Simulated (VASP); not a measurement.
# MnAs: structure and properties in VASP, part 7 of 13

Aim: relax MnAs with LDA + U, compute its properties on that cell and hold them against experiment. The start is a computed cell from the Materials Project.

VASP 6.6.1, plane waves and PAW; the level of theory is named at each step.

Still holding for the runs below: The magnetic order is the lowest of the few collinear ones that converged above; longer or canted patterns were not tried. The k-mesh is coarse for a metal. A U on the itinerant d states of such a compound is hard to justify; it moves the bands at the Fermi level and favours large moments.

So far, largest spin moment in the PAW sphere (μB): step 2 (magnetic order: ferromagnetic) 4.17; step 4 (magnetic order: antiferromagnetic, q = (0, 0, 1/2)) 4.14; step 5 (magnetic order: antiferromagnetic, q = (1/2, 1/2, 1/2)) 4.12; step 6 (magnetic order: antiferromagnetic, q = (1/2, 1/2, 0)) 4.12; step 8 (relaxing cell and atoms (LDA + U)) 4.21.

## Step 9: Second relaxation

Level of this step: LDA, DFT+U (Mn d 5 eV), spin-polarised from a ferromagnetic start; plane waves and PAW (Mn_pv, As) (VASP).

The basis stayed that of the start cell while the cell moved. A rerun from the cell reached resets it; the error of the finite cutoff stays.

INCAR

```
SYSTEM = MnAs
PREC = Accurate
ENCUT = 400
EDIFF = 1E-06
NELM = 100
ISMEAR = 0
SIGMA = 0.05
LREAL = .FALSE.
ALGO = Normal
GGA = CA
NBANDS = 31
ISPIN = 2
MAGMOM = 4.17 4.17 -0.2 -0.2
LDAU = .TRUE.
LDAUTYPE = 2
LDAUL = 2 -1
LDAUU = 5 0
LDAUJ = 0 0
LDAUPRINT = 1
LASPH = .TRUE.
LMAXMIX = 4
LORBIT = 11
LWAVE = .FALSE.
LCHARG = .FALSE.
KPAR = 8
IBRION = 2
NSW = 60
ISIF = 3
EDIFFG = -0.01
```

POSCAR

```
MnAs
1.0
    3.7554613136      0.0000000000      0.0000000000
   -1.8777306568      3.2523249005      0.0000000000
    0.0000000000      0.0000000000      5.8791929729
Mn As
2 2
Direct
    0.0000000000      0.0000000000      0.0000000000
    0.0000000000      0.0000000000      0.5000000000
    0.6666666700      0.3333333300      0.7500000000
    0.3333333300      0.6666666700      0.2500000000
```

KPOINTS

```
Automatic mesh
0
Gamma
8 8 5
0 0 0
```

PAW data sets: Mn_pv and As (LDA family, release 64).

Launch:

```sh
mpirun -np 8 vasp_std
```

Log:

```text
[... set-up lines as in an earlier step ...]
 entering main loop
       N       E                     dE             d eps       ncg     rms          rms(c)
DAV:   1     0.307910511596E+03    0.30791E+03   -0.16754E+04  4048   0.102E+03
DAV:   2    -0.783399773133E+01   -0.31574E+03   -0.30044E+03  3860   0.322E+02
DAV:   3    -0.248590327662E+02   -0.17025E+02   -0.16721E+02  4422   0.838E+01
DAV:   4    -0.251248762695E+02   -0.26584E+00   -0.26561E+00  4014   0.104E+01
DAV:   5    -0.251284483318E+02   -0.35721E-02   -0.35720E-02  4421   0.131E+00    0.150E+01
DAV:   6    -0.254624816273E+02   -0.33403E+00   -0.17588E+01  4007   0.466E+01    0.198E+01
DAV:   7    -0.253827528274E+02    0.79729E-01   -0.29101E+00  3951   0.178E+01    0.788E+00
DAV:   8    -0.253584084488E+02    0.24344E-01   -0.28343E-01  4327   0.518E+00    0.423E+00
DAV:   9    -0.253413673105E+02    0.17041E-01   -0.56816E-02  4434   0.203E+00    0.103E+00
DAV:  10    -0.253456978067E+02   -0.43305E-02   -0.14710E-02  4360   0.131E+00    0.272E-01
DAV:  11    -0.253460691840E+02   -0.37138E-03   -0.13720E-03  4084   0.248E-01    0.125E-01
DAV:  12    -0.253460900509E+02   -0.20867E-04   -0.68676E-05  4272   0.751E-02    0.549E-02
DAV:  13    -0.253461096469E+02   -0.19596E-04   -0.63393E-05  4323   0.359E-02    0.235E-02
DAV:  14    -0.253461113054E+02   -0.16586E-05   -0.42041E-06  4112   0.144E-02    0.923E-03
DAV:  15    -0.253461105964E+02    0.70908E-06   -0.17624E-06  3121   0.731E-03
   1 F= -.25346111E+02 E0= -.25345278E+02  d E =-.253461E+02  mag=     8.0534
 curvature:   0.00 expect dE= 0.000E+00 dE for cont linesearch  0.000E+00
 trial: gam= 0.00000 g(F)=  0.175E-43 g(S)=  0.779E-04 ort = 0.000E+00 (trialstep = 0.100E+01)
 search vector abs. value=  0.779E-04
 bond charge predicted
       N       E                     dE             d eps       ncg     rms          rms(c)
DAV:   1    -0.253476502488E+02   -0.15389E-02   -0.20870E-02  4056   0.158E+00    0.378E-01
DAV:   2    -0.253462805852E+02    0.13697E-02   -0.54753E-03  4147   0.914E-01    0.379E-01
DAV:   3    -0.253462017883E+02    0.78797E-04   -0.18170E-04  4063   0.153E-01    0.628E-02
DAV:   4    -0.253461513845E+02    0.50404E-04   -0.73107E-05  4125   0.642E-02    0.362E-02
DAV:   5    -0.253461372446E+02    0.14140E-04   -0.40387E-05  4099   0.418E-02    0.151E-02
DAV:   6    -0.253461366839E+02    0.56070E-06   -0.18844E-06  3613   0.897E-03
   2 F= -.25346137E+02 E0= -.25345320E+02  d E =-.260876E-04  mag=     8.0542
 trial-energy change:   -0.000026  1 .order   -0.000009   -0.000078    0.000060
 step:   0.7163(harm=  0.5642)  dis= 0.00000  next Energy=   -25.346145 (dE=-0.342E-04)
 bond charge predicted
       N       E                     dE             d eps       ncg     rms          rms(c)
DAV:   1    -0.253462615504E+02   -0.12431E-03   -0.16225E-03  4077   0.440E-01    0.106E-01
DAV:   2    -0.253461517047E+02    0.10985E-03   -0.44065E-04  4119   0.260E-01    0.106E-01
DAV:   3    -0.253461453644E+02    0.63403E-05   -0.14910E-05  4049   0.440E-02    0.180E-02
DAV:   4    -0.253461414104E+02    0.39541E-05   -0.56145E-06  4116   0.180E-02    0.103E-02
DAV:   5    -0.253461402385E+02    0.11719E-05   -0.31132E-06  3899   0.116E-02    0.421E-03
DAV:   6    -0.253461401868E+02    0.51696E-07   -0.14045E-07  1937   0.250E-03
   3 F= -.25346140E+02 E0= -.25345320E+02  d E =-.295904E-04  mag=     8.0541
 curvature:  -0.25 expect dE=-0.453E-06 dE for cont linesearch -0.321E-06
 trial: gam=-0.10558 g(F)=  0.676E-45 g(S)=  0.183E-05 ort = 0.101E-04 (trialstep = 0.943E+00)
 search vector abs. value=  0.574E-06
 reached required accuracy - stopping structural energy minimisation
```

It took 31 s on 8 MPI ranks of Intel Xeon Platinum 8375C at 2.90GHz (Ice Lake), shared host; peak memory 1.7 GiB; 3.9 min of CPU time.

OUTCAR, selected parts (step 9):

```text
   ENCUT  =  400.0 eV  29.40 Ry    5.42 a.u.   6.12  6.12  9.59*2*pi/ulx,y,z

   NELECT =      36.0000    total number of electrons

atom =   1  type =  1  l = 2

 onsite density matrix

spin component  1

  0.9148 -0.0000  0.0000  0.0162  0.0000
 -0.0000  0.9031 -0.0000  0.0000  0.0162
  0.0000 -0.0000  0.9255  0.0000 -0.0000
  0.0162  0.0000  0.0000  0.9031 -0.0000
  0.0000  0.0162 -0.0000 -0.0000  0.9148

spin component  2

  0.0684  0.0000 -0.0000 -0.0575 -0.0000
  0.0000  0.1079  0.0000 -0.0000 -0.0575
 -0.0000  0.0000  0.0466 -0.0000 -0.0000
 -0.0575 -0.0000 -0.0000  0.1079 -0.0000
 -0.0000 -0.0575 -0.0000 -0.0000  0.0684

 occupancies and eigenvectors

  o =  0.0274  v =  0.0000  0.0000  0.0000  0.0000  0.0000  0.0001  0.5810  0.0000  0.0001  0.8139      0.0000  0.0000  0.0000  0.0000  0.0000  0.0000  0.0000  0.0000  0.0000  0.0000
  o =  0.0274  v =  0.0000  0.0000  0.0000  0.0000  0.0000  0.8139 -0.0001  0.0000  0.5810 -0.0001      0.0000  0.0000  0.0000  0.0000  0.0000  0.0000  0.0000  0.0000  0.0000  0.0000
  o =  0.0466  v =  0.0000  0.0000  0.0000  0.0000  0.0000  0.0000  0.0000 -1.0000  0.0000  0.0000      0.0000  0.0000  0.0000  0.0000  0.0000  0.0000  0.0000  0.0000  0.0000  0.0000
  o =  0.1489  v =  0.0000  0.0000  0.0000  0.0000  0.0000  0.0000 -0.8139 -0.0000 -0.0000  0.5810      0.0000  0.0000  0.0000  0.0000  0.0000  0.0000  0.0000  0.0000  0.0000  0.0000
  o =  0.1489  v =  0.0000  0.0000  0.0000  0.0000  0.0000 -0.5810 -0.0000 -0.0000  0.8139  0.0000      0.0000  0.0000  0.0000  0.0000  0.0000  0.0000  0.0000  0.0000  0.0000  0.0000
  o =  0.8917  v = -0.0000  0.8180 -0.0000  0.0001 -0.5753  0.0000  0.0000  0.0000  0.0000  0.0000      0.0000  0.0000  0.0000  0.0000  0.0000  0.0000  0.0000  0.0000  0.0000  0.0000
  o =  0.8917  v = -0.5753 -0.0001  0.0000  0.8180  0.0000  0.0000  0.0000  0.0000  0.0000  0.0000      0.0000  0.0000  0.0000  0.0000  0.0000  0.0000  0.0000  0.0000  0.0000  0.0000
  o =  0.9255  v = -0.0000  0.0000  1.0000 -0.0000  0.0000  0.0000  0.0000  0.0000  0.0000  0.0000      0.0000  0.0000  0.0000  0.0000  0.0000  0.0000  0.0000  0.0000  0.0000  0.0000
  o =  0.9262  v =  0.0001  0.5753 -0.0000  0.0000  0.8180  0.0000  0.0000  0.0000  0.0000  0.0000      0.0000  0.0000  0.0000  0.0000  0.0000  0.0000  0.0000  0.0000  0.0000  0.0000
  o =  0.9262  v =  0.8180 -0.0000  0.0000  0.5753 -0.0001  0.0000  0.0000  0.0000  0.0000  0.0000      0.0000  0.0000  0.0000  0.0000  0.0000  0.0000  0.0000  0.0000  0.0000  0.0000

atom =   2  type =  1  l = 2

 onsite density matrix

spin component  1

  0.9148 -0.0000 -0.0000 -0.0162  0.0000
 -0.0000  0.9031  0.0000  0.0000 -0.0162
 -0.0000  0.0000  0.9255 -0.0000 -0.0000
 -0.0162  0.0000 -0.0000  0.9031 -0.0000
  0.0000 -0.0162 -0.0000 -0.0000  0.9148

spin component  2

  0.0684  0.0000 -0.0000  0.0575 -0.0000
  0.0000  0.1079 -0.0000 -0.0000  0.0575
 -0.0000 -0.0000  0.0466 -0.0000 -0.0000
  0.0575 -0.0000 -0.0000  0.1079  0.0000
 -0.0000  0.0575 -0.0000  0.0000  0.0684

 occupancies and eigenvectors

  o =  0.0274  v =  0.0000  0.0000  0.0000  0.0000  0.0000 -0.0013  0.5810 -0.0000  0.0009 -0.8139      0.0000  0.0000  0.0000  0.0000  0.0000  0.0000  0.0000  0.0000  0.0000  0.0000
  o =  0.0274  v =  0.0000  0.0000  0.0000  0.0000  0.0000 -0.8139 -0.0009  0.0000  0.5810  0.0013      0.0000  0.0000  0.0000  0.0000  0.0000  0.0000  0.0000  0.0000  0.0000  0.0000
  o =  0.0466  v =  0.0000  0.0000  0.0000  0.0000  0.0000  0.0000  0.0000  1.0000 -0.0000 -0.0000      0.0000  0.0000  0.0000  0.0000  0.0000  0.0000  0.0000  0.0000  0.0000  0.0000
  o =  0.1489  v =  0.0000  0.0000  0.0000  0.0000  0.0000  0.0000  0.8139 -0.0000  0.0000  0.5810      0.0000  0.0000  0.0000  0.0000  0.0000  0.0000  0.0000  0.0000  0.0000  0.0000
  o =  0.1489  v =  0.0000  0.0000  0.0000  0.0000  0.0000 -0.5810  0.0000  0.0000 -0.8139  0.0000      0.0000  0.0000  0.0000  0.0000  0.0000  0.0000  0.0000  0.0000  0.0000  0.0000
  o =  0.8917  v =  0.0000 -0.8180 -0.0000  0.0000 -0.5753  0.0000  0.0000  0.0000  0.0000  0.0000      0.0000  0.0000  0.0000  0.0000  0.0000  0.0000  0.0000  0.0000  0.0000  0.0000
  o =  0.8917  v = -0.5753 -0.0000 -0.0000 -0.8180 -0.0000  0.0000  0.0000  0.0000  0.0000  0.0000      0.0000  0.0000  0.0000  0.0000  0.0000  0.0000  0.0000  0.0000  0.0000  0.0000
  o =  0.9255  v =  0.0000 -0.0000  1.0000 -0.0000  0.0000  0.0000  0.0000  0.0000  0.0000  0.0000      0.0000  0.0000  0.0000  0.0000  0.0000  0.0000  0.0000  0.0000  0.0000  0.0000
  o =  0.9262  v = -0.0001 -0.5753 -0.0000  0.0000  0.8180  0.0000  0.0000  0.0000  0.0000  0.0000      0.0000  0.0000  0.0000  0.0000  0.0000  0.0000  0.0000  0.0000  0.0000  0.0000
  o =  0.9262  v =  0.8180 -0.0000 -0.0000 -0.5753  0.0001  0.0000  0.0000  0.0000  0.0000  0.0000      0.0000  0.0000  0.0000  0.0000  0.0000  0.0000  0.0000  0.0000  0.0000  0.0000

 E-fermi :   6.3348

 spin component 1
 k-point     1 :       0.0000    0.0000    0.0000
  band No.  band energies     occupation
    ...
     15       1.2342      1.00000
     16       1.2342      1.00000
     17       1.7765      1.00000
     18       1.7765      1.00000
     19       3.1173      1.00000
     20       6.8458      0.00000
     21       6.8458      0.00000
     22       7.5541      0.00000
     23       8.1797      0.00000
     24       8.1797      0.00000
    ...

 k-point     2 :       0.1250    0.0000    0.0000
  band No.  band energies     occupation
    ...
     16       1.2829      1.00000
     17       1.7301      1.00000
     18       1.7719      1.00000
     19       3.1118      1.00000
     20       5.4928      1.00000
     21       6.3548      0.28642
     22       7.1070      0.00000
     23       7.6509      0.00000
     24       8.2817      0.00000
     25      10.9160      0.00000
    ...

  Total        0.0020027      0.0020027      0.0119814      0.0000000      0.0000000      0.0000000
  in kB        0.0446303      0.0446303      0.2670088      0.0000000      0.0000000      0.0000000
  external PRESSURE =       0.1187565 kB  Pullay stress =       0.0000000 kB

 POSITION                                       TOTAL-FORCE (eV/Angst)
 -----------------------------------------------------------------------------------
      0.00000      0.00000      0.00000         0.000000      0.000000     -0.000000
      0.00000      0.00000      2.94102         0.000000      0.000000     -0.000000
      1.87839      1.08449      4.41153        -0.000000     -0.000000     -0.000000
     -0.00000      2.16898      1.47051         0.000000      0.000000      0.000000
 -----------------------------------------------------------------------------------
    total drift:                                0.000000     -0.000000      0.000000

  FREE ENERGIE OF THE ION-ELECTRON SYSTEM (eV)
  ---------------------------------------------------
  free  energy   TOTEN  =       -25.3461401868 eV

  energy  without entropy=      -25.3444992754  energy(sigma->0) =      -25.34531973

 magnetization (x)
# of ion       s       p       d       tot
------------------------------------------
    1        0.039   0.023   4.153   4.215
    2        0.039   0.023   4.153   4.215
    3        0.016  -0.246   0.009  -0.221
    4        0.016  -0.246   0.009  -0.221
--------------------------------------------------
tot          0.110  -0.445   8.324   7.989

[... 5 parts as in an earlier step ...]

[... 17 further parts left out ...]
```

CONTCAR:

```
MnAs
   1.00000000000000
     3.7567853888716431    0.0000000000000000    0.0000000000000000
    -1.8783926944358216    3.2534715833217582    0.0000000000000000
     0.0000000000000000    0.0000000000000000    5.8820336236027169
  Mn              As
     2     2
Direct
     0.0000000000000000    0.0000000000000000    0.0000000000000000
     0.0000000000000000    0.0000000000000000    0.5000000000000000
     0.6666666699999979    0.3333333300000021    0.7500000000000000
     0.3333333300000021    0.6666666699999979    0.2500000000000000
```

Little changed from the start: no atom moved by 0.005 Å and no cell edge by 0.1 %.

Numbers from this step:

* free energy (TOTEN): -25.35 eV
* energy at zero smearing: -25.35 eV
* Fermi energy: 6.335 eV
* pressure: 0.01188 GPa
* moment of the cell, from the last line of the log: 8.054 μB
* SCF cycles over all ionic steps: 27

It ends with forces that vanish by symmetry and a pressure of 0.01 GPa. The volume moved by only 0.12 %, so the volume is settled.

[end of part 7 of 13]

[Lines on the potential files, build, host, timing and source positions are cut from VASP's logs without a mark.]

[Logs are printed without paths, hosts, clocks, repeated set-up lines and the standing remarks that a program may print on its own settings, such as how far it seeks lower states.]

[Hosts, paths, dates, database ids (printed as entryN), source tags and the programs' standing remarks are cut or masked in the printed files.]

[A measured line is paired with the nearest computed mode of its activity, which favours agreement.]

[In band tables of VASP the shares of atoms and orbitals are scaled to a sum of 1 inside the atoms' spheres.]
